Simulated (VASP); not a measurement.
# Gap of Bi2Te3 (Tellurobismuthite), level by level

Aim: the band gap of Bi2Te3 (Tellurobismuthite) at many levels of theory on one cell, with the cost of each. The levels: LDA, PBEsol, PBE, r2SCAN, TB-mBJ, BLYP, AM05, HSE06 and PBE0. LASPH is on for some levels and off for others; the table marks which. The start is a cell from a database of measured crystal structures.

Calculated with VASP 6.6.1; LDA; plane waves and PAW (Bi_d, Te), in the first sound run; inputs show where later runs differ.

Report form: the programs' logs are mostly left out.

## 1. The structure

Symmetry: R-3m, No. 166, trigonal system. Conventional cell: a = 4.386 Å, b = 4.386 Å, c = 30.497 Å, α = 90.00°, β = 90.00°, γ = 120.00°. Bi has 6 Te at 3.07 to 3.25 Å nearest. Nearest to Te lie 6 Bi at 3.25 Å. Te has 3 Bi at 3.07 Å nearest. Farther neighbours and most contacts between anions are not listed.

Coordinates:

```cif
data_structure
_symmetry_space_group_name_H-M 'P 1'
_symmetry_Int_Tables_number 1
_cell_length_a 10.4763
_cell_length_b 10.4763
_cell_length_c 10.4763
_cell_angle_alpha 24.166
_cell_angle_beta 24.166
_cell_angle_gamma 24.166
_cell_volume 169.36
loop_
_atom_site_label
_atom_site_type_symbol
_atom_site_fract_x
_atom_site_fract_y
_atom_site_fract_z
_atom_site_occupancy
Bi1 Bi 0.40000 0.40000 0.40000 1
Bi2 Bi 0.60000 0.60000 0.60000 1
Te3 Te 0.00000 0.00000 0.00000 1
Te4 Te 0.20950 0.20950 0.20950 1
Te5 Te 0.79050 0.79050 0.79050 1
```

## 2. Bands with LDA

The mesh alone shows little of the dispersion and can miss band extrema, so KPOINTS_OPT adds a path through the symmetry points after the self-consistent cycle. LDA, the lowest rung, knows the local density alone.

File INCAR:

```
SYSTEM = Bi2Te3
PREC = Accurate
ENCUT = 400
EDIFF = 1E-06
NELM = 100
ISMEAR = 0
SIGMA = 0.02
LREAL = .FALSE.
ALGO = Normal
GGA = CA
NBANDS = 39
LORBIT = 11
LWAVE = .FALSE.
LCHARG = .FALSE.
KPAR = 8
```

File POSCAR:

```
Bi2Te3
1.0
    2.1930000000      1.2661291403     10.1656666667
   -2.1930000000      1.2661291403     10.1656666667
    0.0000000000     -2.5322582807     10.1656666667
Bi Te
2 3
Direct
    0.4000000000      0.4000000000      0.4000000000
    0.6000000000      0.6000000000      0.6000000000
    0.0000000000      0.0000000000      0.0000000000
    0.2095000000      0.2095000000      0.2095000000
    0.7905000000      0.7905000000      0.7905000000
```

File KPOINTS:

```
Automatic mesh
0
Gamma
4 4 4
0 0 0
```

File KPOINTS_OPT:

```
Line mode
16
Line-mode
Reciprocal
  0.00000000   0.00000000   0.00000000 GAMMA
  0.50000000   0.00000000   0.00000000 L

  0.50000000   0.00000000   0.00000000 L
  0.50000000   0.17700839  -0.17700839 B1

  0.82299161   0.50000000   0.17700839 B
  0.50000000   0.50000000   0.50000000 Z

  0.50000000   0.50000000   0.50000000 Z
  0.00000000   0.00000000   0.00000000 GAMMA

  0.00000000   0.00000000   0.00000000 GAMMA
  0.33850420   0.00000000  -0.33850420 X

  0.66149580   0.33850420   0.00000000 Q
  0.50000000   0.50000000   0.00000000 F

  0.50000000   0.50000000   0.00000000 F
  0.66149580   0.66149580   0.17700839 P1

  0.66149580   0.66149580   0.17700839 P1
  0.50000000   0.50000000   0.50000000 Z

  0.50000000   0.00000000   0.00000000 L
  0.82299161   0.33850420   0.33850420 P
```

PAW data sets: Bi_d and Te (PBE family, release 64).

Started as:

```console
> mpirun -np 8 vasp_std
```

The job ended after 7 min (8 MPI ranks of AMD EPYC 7R43, shared host; peak memory 3.8 GiB).

Spin-orbit coupling is off here; with elements this heavy it splits and shifts levels by tenths of an eV or more. The PAW data sets were made with PBE, though LDA sets exist; this is a small mismatch.

This step gave:

| Quantity | Value |
| --- | --- |
| SCF cycles | 13 |
| electrons | 48 |
| bands | 39 |
| irreducible k-points | 13 |
| symmetry operations | 12 |
| free energy (TOTEN) | -21.67 eV |
| Fermi energy | 6.021 eV |
| pressure | -1.588 GPa |
| metallic | no |
| least gap on mesh and path | 0.2026 eV |
| least direct gap on mesh and path | 0.2026 eV |
| valence top at k | 0, 0, 0 |
| conduction bottom at k | 0, 0, 0 |
| least direct gap at k | 0, 0, 0 |

Electronic bands along the path, in eV, zero at the valence-band top; v1 is the highest filled band, c1 the lowest empty one:

```csv
point,v4,v3,v2,v1,c1,c2,c3,c4
Γ,-1.71,-0.84,-0.84,0.00,0.20,0.61,0.61,1.91
0.47 of the way,-1.93,-0.98,-0.88,-0.56,0.96,1.35,1.46,2.37
L,-2.92,-2.43,-0.89,-0.50,0.50,1.02,2.71,2.72
0.47 of the way,-2.40,-2.17,-1.87,-1.56,2.04,2.10,2.69,2.81
B1,-2.58,-1.96,-0.97,-0.78,1.14,1.40,2.48,3.19
jump to B,-2.58,-1.96,-0.97,-0.78,1.14,1.40,2.48,3.19
0.47 of the way,-1.59,-1.53,-1.26,-1.22,1.59,1.88,1.95,2.23
Z,-1.42,-1.14,-1.14,-0.47,0.79,1.10,1.10,1.60
0.53 of the way,-1.57,-0.96,-0.96,-0.27,0.52,0.79,0.79,1.81
Γ,-1.71,-0.84,-0.84,0.00,0.20,0.61,0.61,1.91
0.47 of the way,-2.39,-0.75,-0.70,-0.43,0.73,1.19,1.29,2.63
X,-3.00,-1.63,-1.39,-0.64,1.02,1.96,2.02,3.59
jump to Q,-3.00,-1.63,-1.39,-0.64,1.02,1.96,2.02,3.59
0.47 of the way,-3.18,-0.93,-0.59,-0.56,0.81,0.85,1.20,3.31
F,-2.01,-1.84,-1.53,-0.95,0.80,1.47,2.02,2.60
0.53 of the way,-2.24,-1.61,-1.47,-1.04,0.90,1.41,1.88,2.57
P1,-2.48,-1.35,-1.34,-1.23,1.12,1.26,1.65,2.55
0.47 of the way,-2.26,-1.37,-0.91,-0.58,0.92,1.16,1.90,2.63
Z,-1.42,-1.14,-1.14,-0.47,0.79,1.10,1.10,1.60
jump to L,-2.92,-2.43,-0.89,-0.50,0.50,1.02,2.71,2.72
0.47 of the way,-2.78,-2.00,-1.03,-0.78,0.77,1.19,2.06,2.65
P,-2.48,-1.35,-1.34,-1.23,1.12,1.26,1.65,2.55
```

Of the projections kept (Bi, Te), the largest for each band there; the rest of the weight can lie on other orbitals:

```csv
point,v4,v3,v2,v1,c1,c2,c3,c4
Γ,Te 0.72,Te 0.94,Te 0.94,Te 0.77,Bi 0.67,Bi 0.71,Bi 0.71,Te 0.53
L,Te 0.65,Te 0.85,Te 0.93,Te 0.82,Bi 0.65,Bi 0.64,Te 0.61,Te 0.66
B1,Te 0.53,Te 0.86,Te 0.87,Te 0.78,Bi 0.54,Bi 0.61,Te 0.57,Bi 0.53
B,Te 0.53,Te 0.86,Te 0.87,Te 0.78,Bi 0.54,Bi 0.61,Te 0.57,Bi 0.53
Z,Te 0.59,Te 0.94,Te 0.94,Te 0.57,Te 0.64,Bi 0.57,Bi 0.57,Bi 0.64
Γ,Te 0.72,Te 0.94,Te 0.94,Te 0.77,Bi 0.67,Bi 0.71,Bi 0.71,Te 0.53
```

Force by atom:

```csv
atom,x (eV/Å),y (eV/Å),z (eV/Å),size
Bi1,0.000,0.000,0.025,0.025
Bi2,0.000,0.000,-0.025,0.025
Te3,0.000,0.000,0.000,0.000
Te4,0.000,0.000,0.158,0.158
Te5,0.000,0.000,-0.158,0.158
```

The gap is 0.20 eV, direct at Γ.

## 3. Bands with PBEsol

This step: PBEsol; plane waves and PAW (Bi_d, Te) (VASP 6.6.1).

PBEsol restores the gradient expansion of exchange and is tuned for the cells of solids.

INCAR, as its differences from that of step 2:

```diff
@@ -9,3 +9,3 @@
 ALGO = Normal
-GGA = CA
+GGA = PS
 NBANDS = 39
```

POSCAR is that of step 2.

KPOINTS is that of step 2.

KPOINTS_OPT is that of step 2.

Started as:

```console
> mpirun -np 8 vasp_std
```

Run time: 7.1 min. Hardware: 8 MPI ranks; peak memory 5 GiB.

The PAW data sets were made with PBE, which is usual practice but a small mismatch for other functionals.

Numbers from this step:

```yaml
free_energy_toten: -20.29 eV
fermi_energy: 6.163 eV
pressure: -0.6492 GPa
least_gap_on_mesh_and_path: 0.2330 eV
least_direct_gap_on_mesh_and_path: 0.2330 eV
```

The electronic bands at the labelled points (eV, zero at the valence-band top; v1 is the highest filled band, c1 the lowest empty one):

```csv
point,v4,v3,v2,v1,c1,c2,c3,c4
Γ,-1.70,-0.85,-0.85,0.00,0.23,0.64,0.64,1.94
0.47 of the way,-1.92,-0.98,-0.87,-0.56,0.99,1.38,1.49,2.40
L,-2.91,-2.43,-0.90,-0.51,0.53,1.04,2.73,2.73
0.47 of the way,-2.40,-2.16,-1.86,-1.56,2.07,2.12,2.72,2.84
B1,-2.57,-1.96,-0.97,-0.77,1.17,1.43,2.51,3.23
jump to B,-2.57,-1.96,-0.97,-0.77,1.17,1.43,2.51,3.23
0.47 of the way,-1.58,-1.52,-1.26,-1.22,1.61,1.91,1.98,2.26
Z,-1.41,-1.14,-1.14,-0.45,0.80,1.12,1.12,1.63
0.53 of the way,-1.56,-0.96,-0.96,-0.26,0.54,0.81,0.81,1.84
Γ,-1.70,-0.85,-0.85,0.00,0.23,0.64,0.64,1.94
0.47 of the way,-2.39,-0.76,-0.70,-0.43,0.76,1.22,1.32,2.66
X,-2.99,-1.63,-1.39,-0.64,1.05,1.99,2.05,3.62
jump to Q,-2.99,-1.63,-1.39,-0.64,1.05,1.99,2.05,3.62
0.47 of the way,-3.18,-0.93,-0.59,-0.56,0.83,0.88,1.23,3.31
F,-2.01,-1.83,-1.54,-0.95,0.82,1.48,2.05,2.62
0.53 of the way,-2.23,-1.60,-1.47,-1.04,0.92,1.42,1.91,2.58
P1,-2.48,-1.35,-1.33,-1.23,1.14,1.27,1.68,2.56
0.47 of the way,-2.25,-1.37,-0.91,-0.58,0.95,1.19,1.93,2.65
Z,-1.41,-1.14,-1.14,-0.45,0.80,1.12,1.12,1.63
jump to L,-2.91,-2.43,-0.90,-0.51,0.53,1.04,2.73,2.73
0.47 of the way,-2.78,-2.00,-1.03,-0.78,0.79,1.22,2.08,2.65
P,-2.48,-1.35,-1.33,-1.23,1.14,1.27,1.68,2.56
```

Of the projections kept (Bi, Te), the largest for each band there; the rest of the weight can lie on other orbitals:

```csv
point,v4,v3,v2,v1,c1,c2,c3,c4
Γ,Te 0.72,Te 0.94,Te 0.94,Te 0.77,Bi 0.67,Bi 0.72,Bi 0.72,Te 0.53
L,Te 0.66,Te 0.85,Te 0.93,Te 0.81,Bi 0.65,Bi 0.64,Te 0.67,Te 0.61
B1,Te 0.53,Te 0.86,Te 0.87,Te 0.78,Bi 0.54,Bi 0.61,Te 0.57,Bi 0.53
B,Te 0.53,Te 0.86,Te 0.87,Te 0.78,Bi 0.54,Bi 0.61,Te 0.57,Bi 0.53
Z,Te 0.60,Te 0.94,Te 0.94,Te 0.57,Te 0.64,Bi 0.58,Bi 0.58,Bi 0.64
Γ,Te 0.72,Te 0.94,Te 0.94,Te 0.77,Bi 0.67,Bi 0.72,Bi 0.72,Te 0.53
```

Force by atom:

```csv
atom,x (eV/Å),y (eV/Å),z (eV/Å),size
Bi1,0.000,0.000,0.007,0.007
Bi2,0.000,0.000,-0.007,0.007
Te3,0.000,0.000,0.000,0.000
Te4,0.000,0.000,0.116,0.116
Te5,0.000,0.000,-0.116,0.116
```

The gap is 0.23 eV, direct at Γ. Against LDA that is +0.03 eV; the cost is about the same.

## 4. Bands with PBE

This step: PBE; plane waves and PAW (Bi_d, Te) (VASP 6.6.1).

PBE, the usual starting point, adds the gradient of the density.

INCAR, as its differences from that of step 3:

```diff
@@ -9,3 +9,3 @@
 ALGO = Normal
-GGA = PS
+GGA = PE
 NBANDS = 39
```

POSCAR is that of step 3.

KPOINTS is that of step 3.

KPOINTS_OPT is that of step 3.

Started as:

```console
> mpirun -np 8 vasp_std
```

The job ended after 7.3 min (8 MPI ranks; peak memory 5 GiB; 58 min of CPU time).

Electronic bands along the path, in eV, zero at the valence-band top; v1 is the highest filled band, c1 the lowest empty one:

```csv
point,v4,v3,v2,v1,c1,c2,c3,c4
Γ,-1.71,-0.87,-0.87,0.00,0.29,0.65,0.65,1.96
0.47 of the way,-1.91,-1.00,-0.87,-0.57,1.01,1.40,1.49,2.40
L,-2.92,-2.42,-0.92,-0.51,0.57,1.05,2.74,2.77
0.47 of the way,-2.39,-2.16,-1.87,-1.55,2.08,2.13,2.72,2.85
B1,-2.57,-1.95,-0.98,-0.78,1.19,1.45,2.52,3.23
jump to B,-2.57,-1.95,-0.98,-0.78,1.19,1.45,2.52,3.23
0.47 of the way,-1.60,-1.53,-1.27,-1.22,1.62,1.92,1.99,2.27
Z,-1.42,-1.16,-1.16,-0.43,0.83,1.13,1.13,1.64
0.53 of the way,-1.57,-0.98,-0.98,-0.24,0.57,0.82,0.82,1.86
Γ,-1.71,-0.87,-0.87,0.00,0.29,0.65,0.65,1.96
0.47 of the way,-2.39,-0.77,-0.70,-0.44,0.79,1.24,1.33,2.67
X,-2.98,-1.63,-1.39,-0.66,1.07,2.00,2.05,3.62
jump to Q,-2.98,-1.63,-1.39,-0.66,1.07,2.00,2.05,3.62
0.47 of the way,-3.17,-0.95,-0.60,-0.57,0.87,0.91,1.25,3.35
F,-2.00,-1.82,-1.55,-0.96,0.85,1.51,2.05,2.64
0.53 of the way,-2.22,-1.59,-1.49,-1.05,0.95,1.44,1.91,2.61
P1,-2.47,-1.36,-1.32,-1.24,1.17,1.30,1.68,2.60
0.47 of the way,-2.26,-1.37,-0.93,-0.57,0.98,1.19,1.94,2.67
Z,-1.42,-1.16,-1.16,-0.43,0.83,1.13,1.13,1.64
jump to L,-2.92,-2.42,-0.92,-0.51,0.57,1.05,2.74,2.77
0.47 of the way,-2.78,-1.99,-1.05,-0.77,0.82,1.22,2.10,2.70
P,-2.47,-1.36,-1.32,-1.24,1.17,1.30,1.68,2.60
```

Of the projections kept (Bi, Te), the largest for each band there; the rest of the weight can lie on other orbitals:

```csv
point,v4,v3,v2,v1,c1,c2,c3,c4
Γ,Te 0.72,Te 0.93,Te 0.93,Te 0.77,Bi 0.67,Bi 0.72,Bi 0.72,Te 0.52
L,Te 0.66,Te 0.86,Te 0.93,Te 0.81,Bi 0.65,Bi 0.64,Te 0.60,Te 0.66
B1,Te 0.54,Te 0.86,Te 0.87,Te 0.78,Bi 0.54,Bi 0.61,Te 0.57,Bi 0.53
B,Te 0.54,Te 0.86,Te 0.87,Te 0.78,Bi 0.54,Bi 0.61,Te 0.57,Bi 0.53
Z,Te 0.60,Te 0.94,Te 0.94,Te 0.58,Te 0.62,Bi 0.58,Bi 0.58,Bi 0.64
Γ,Te 0.72,Te 0.93,Te 0.93,Te 0.77,Bi 0.67,Bi 0.72,Bi 0.72,Te 0.52
```

The gap is 0.29 eV, direct at Γ. Against LDA that is +0.08 eV; the cost is about the same.

## 5. Bands with r2SCAN

This step: r2SCAN; plane waves and PAW (Bi_d, Te) (VASP 6.6.1).

r2SCAN adds the kinetic-energy density, costs more than a GGA and is run with LASPH.

INCAR, as its differences from that of step 4:

```diff
@@ -9,3 +9,4 @@
 ALGO = Normal
-GGA = PE
+METAGGA = R2SCAN
+LASPH = .TRUE.
 NBANDS = 39
```

POSCAR is that of step 4.

KPOINTS is that of step 4.

KPOINTS_OPT is that of step 4.

Started as:

```console
> mpirun -np 8 vasp_std
```

Run time: 32 min. Hardware: 8 MPI ranks; peak memory 5.8 GiB.

The electronic bands at the labelled points (eV, zero at the valence-band top; v1 is the highest filled band, c1 the lowest empty one):

```csv
point,v4,v3,v2,v1,c1,c2,c3,c4
Γ,-1.89,-1.01,-1.01,0.00,0.51,0.68,0.68,2.13
0.47 of the way,-1.97,-1.15,-0.95,-0.63,1.17,1.53,1.57,2.51
L,-3.12,-2.54,-1.06,-0.56,0.74,1.12,2.92,2.99
0.47 of the way,-2.53,-2.31,-1.98,-1.64,2.24,2.25,2.88,3.06
B1,-2.72,-2.07,-1.09,-0.85,1.36,1.56,2.67,3.43
jump to B,-2.72,-2.07,-1.09,-0.85,1.36,1.56,2.67,3.43
0.47 of the way,-1.75,-1.65,-1.37,-1.30,1.74,2.05,2.15,2.43
Z,-1.57,-1.31,-1.31,-0.39,0.97,1.17,1.17,1.72
0.53 of the way,-1.74,-1.12,-1.12,-0.20,0.74,0.86,0.86,2.03
Γ,-1.89,-1.01,-1.01,0.00,0.51,0.68,0.68,2.13
0.47 of the way,-2.55,-0.88,-0.75,-0.53,0.90,1.38,1.44,2.83
X,-3.12,-1.75,-1.48,-0.75,1.23,2.16,2.18,3.82
jump to Q,-3.12,-1.75,-1.48,-0.75,1.23,2.16,2.18,3.82
0.47 of the way,-3.35,-1.08,-0.67,-0.66,1.03,1.04,1.36,3.59
F,-2.09,-1.89,-1.70,-1.06,0.99,1.67,2.14,2.85
0.53 of the way,-2.32,-1.65,-1.64,-1.14,1.09,1.60,2.00,2.83
P1,-2.58,-1.51,-1.40,-1.30,1.31,1.45,1.76,2.82
0.47 of the way,-2.45,-1.49,-1.07,-0.59,1.14,1.24,2.08,2.86
Z,-1.57,-1.31,-1.31,-0.39,0.97,1.17,1.17,1.72
jump to L,-3.12,-2.54,-1.06,-0.56,0.74,1.12,2.92,2.99
0.47 of the way,-2.98,-2.10,-1.19,-0.81,0.98,1.29,2.25,2.92
P,-2.58,-1.51,-1.40,-1.30,1.31,1.45,1.76,2.82
```

Of the projections kept (Bi, Te), the largest for each band there; the rest of the weight can lie on other orbitals:

```csv
point,v4,v3,v2,v1,c1,c2,c3,c4
Γ,Te 0.73,Te 0.93,Te 0.93,Te 0.78,Bi 0.67,Bi 0.72,Bi 0.72,Bi 0.50
L,Te 0.66,Te 0.86,Te 0.93,Te 0.81,Bi 0.65,Bi 0.65,Te 0.60,Te 0.64
B1,Te 0.55,Te 0.86,Te 0.88,Te 0.79,Bi 0.55,Bi 0.62,Te 0.56,Bi 0.53
B,Te 0.55,Te 0.86,Te 0.88,Te 0.79,Bi 0.55,Bi 0.62,Te 0.56,Bi 0.53
Z,Te 0.66,Te 0.94,Te 0.94,Te 0.63,Te 0.57,Bi 0.59,Bi 0.59,Bi 0.65
Γ,Te 0.73,Te 0.93,Te 0.93,Te 0.78,Bi 0.67,Bi 0.72,Bi 0.72,Bi 0.50
```

The gap is 0.51 eV, direct at Γ. Against LDA that is +0.31 eV; this run took 4.6 times the core time.

## 6. Bands with TB-mBJ

This step: TB-mBJ; plane waves and PAW (Bi_d, Te) (VASP 6.6.1).

TB-mBJ is a local potential fitted to gaps: it costs far less than a hybrid but gives no energy.

INCAR, as its differences from that of step 5:

```diff
@@ -4,3 +4,3 @@
 EDIFF = 1E-06
-NELM = 100
+NELM = 150
 ISMEAR = 0
@@ -9,3 +9,3 @@
 ALGO = Normal
-METAGGA = R2SCAN
+METAGGA = MBJ
 LASPH = .TRUE.
```

POSCAR is that of step 5.

KPOINTS is that of step 5.

KPOINTS_OPT is that of step 5.

Started as:

```console
> mpirun -np 8 vasp_std
```

Run time: 10 min. Hardware: 8 MPI ranks; peak memory 5.7 GiB; 82 min of CPU time.

This functional is a potential without an energy, so its energies, forces and stress mean nothing and are not read.

The electronic bands at the labelled points (eV, zero at the valence-band top; v1 is the highest filled band, c1 the lowest empty one):

```csv
point,v4,v3,v2,v1,c1,c2,c3,c4
Γ,-1.84,-1.02,-1.02,0.00,0.68,0.71,0.71,2.16
0.47 of the way,-1.85,-1.15,-0.94,-0.62,1.19,1.55,1.55,2.42
L,-2.97,-2.38,-1.06,-0.54,0.82,1.12,2.82,3.01
0.47 of the way,-2.39,-2.19,-1.90,-1.53,2.18,2.19,2.78,2.95
B1,-2.56,-1.96,-1.06,-0.83,1.35,1.55,2.57,3.30
jump to B,-2.56,-1.96,-1.06,-0.83,1.35,1.55,2.57,3.30
0.47 of the way,-1.70,-1.58,-1.33,-1.24,1.72,2.02,2.10,2.39
Z,-1.48,-1.29,-1.29,-0.35,1.07,1.17,1.17,1.69
0.53 of the way,-1.70,-1.12,-1.12,-0.17,0.86,0.87,0.87,1.99
Γ,-1.84,-1.02,-1.02,0.00,0.68,0.71,0.71,2.16
0.47 of the way,-2.43,-0.88,-0.71,-0.55,0.93,1.36,1.44,2.77
X,-2.93,-1.66,-1.40,-0.74,1.23,2.08,2.13,3.67
jump to Q,-2.93,-1.66,-1.40,-0.74,1.23,2.08,2.13,3.67
0.47 of the way,-3.14,-1.07,-0.68,-0.65,1.05,1.06,1.37,3.57
F,-1.99,-1.76,-1.64,-1.01,1.02,1.69,2.06,2.75
0.53 of the way,-2.20,-1.58,-1.55,-1.09,1.11,1.62,1.93,2.81
P1,-2.44,-1.46,-1.34,-1.20,1.31,1.47,1.71,2.83
0.47 of the way,-2.36,-1.43,-1.06,-0.54,1.16,1.22,2.06,2.82
Z,-1.48,-1.29,-1.29,-0.35,1.07,1.17,1.17,1.69
jump to L,-2.97,-2.38,-1.06,-0.54,0.82,1.12,2.82,3.01
0.47 of the way,-2.85,-1.97,-1.18,-0.76,1.03,1.28,2.19,2.95
P,-2.44,-1.46,-1.34,-1.20,1.31,1.47,1.71,2.83
```

Of the projections kept (Bi, Te), the largest for each band there; the rest of the weight can lie on other orbitals:

```csv
point,v4,v3,v2,v1,c1,c2,c3,c4
Γ,Te 0.73,Te 0.93,Te 0.93,Te 0.79,Bi 0.69,Bi 0.73,Bi 0.73,Bi 0.53
L,Te 0.67,Te 0.87,Te 0.93,Te 0.81,Bi 0.66,Bi 0.64,Te 0.59,Te 0.60
B1,Te 0.56,Te 0.86,Te 0.88,Te 0.79,Bi 0.56,Bi 0.62,Te 0.55,Bi 0.54
B,Te 0.56,Te 0.86,Te 0.88,Te 0.79,Bi 0.56,Bi 0.62,Te 0.55,Bi 0.54
Z,Te 0.68,Te 0.94,Te 0.94,Te 0.65,Te 0.52,Bi 0.61,Bi 0.61,Bi 0.66
Γ,Te 0.73,Te 0.93,Te 0.93,Te 0.79,Bi 0.69,Bi 0.73,Bi 0.73,Bi 0.53
```

The gap is 0.68 eV, direct at Γ. Against LDA that is +0.47 eV; this run took 1.5 times the core time.

(Part 1 of 2 ends here.)

[Lines on the potential files, build, host, timing and source positions are cut from VASP's logs without a mark.]

[Logs are printed without paths, hosts, clocks, repeated set-up lines and the standing remarks that a program may print on its own settings, such as how far it seeks lower states.]

[Hosts, paths, dates, database ids (printed as entryN), source tags and the programs' standing remarks are cut or masked in the printed files.]

[A measured line is paired with the nearest computed mode of its activity, which favours agreement.]

[In band tables of VASP the shares of atoms and orbitals are scaled to a sum of 1 inside the atoms' spheres.]
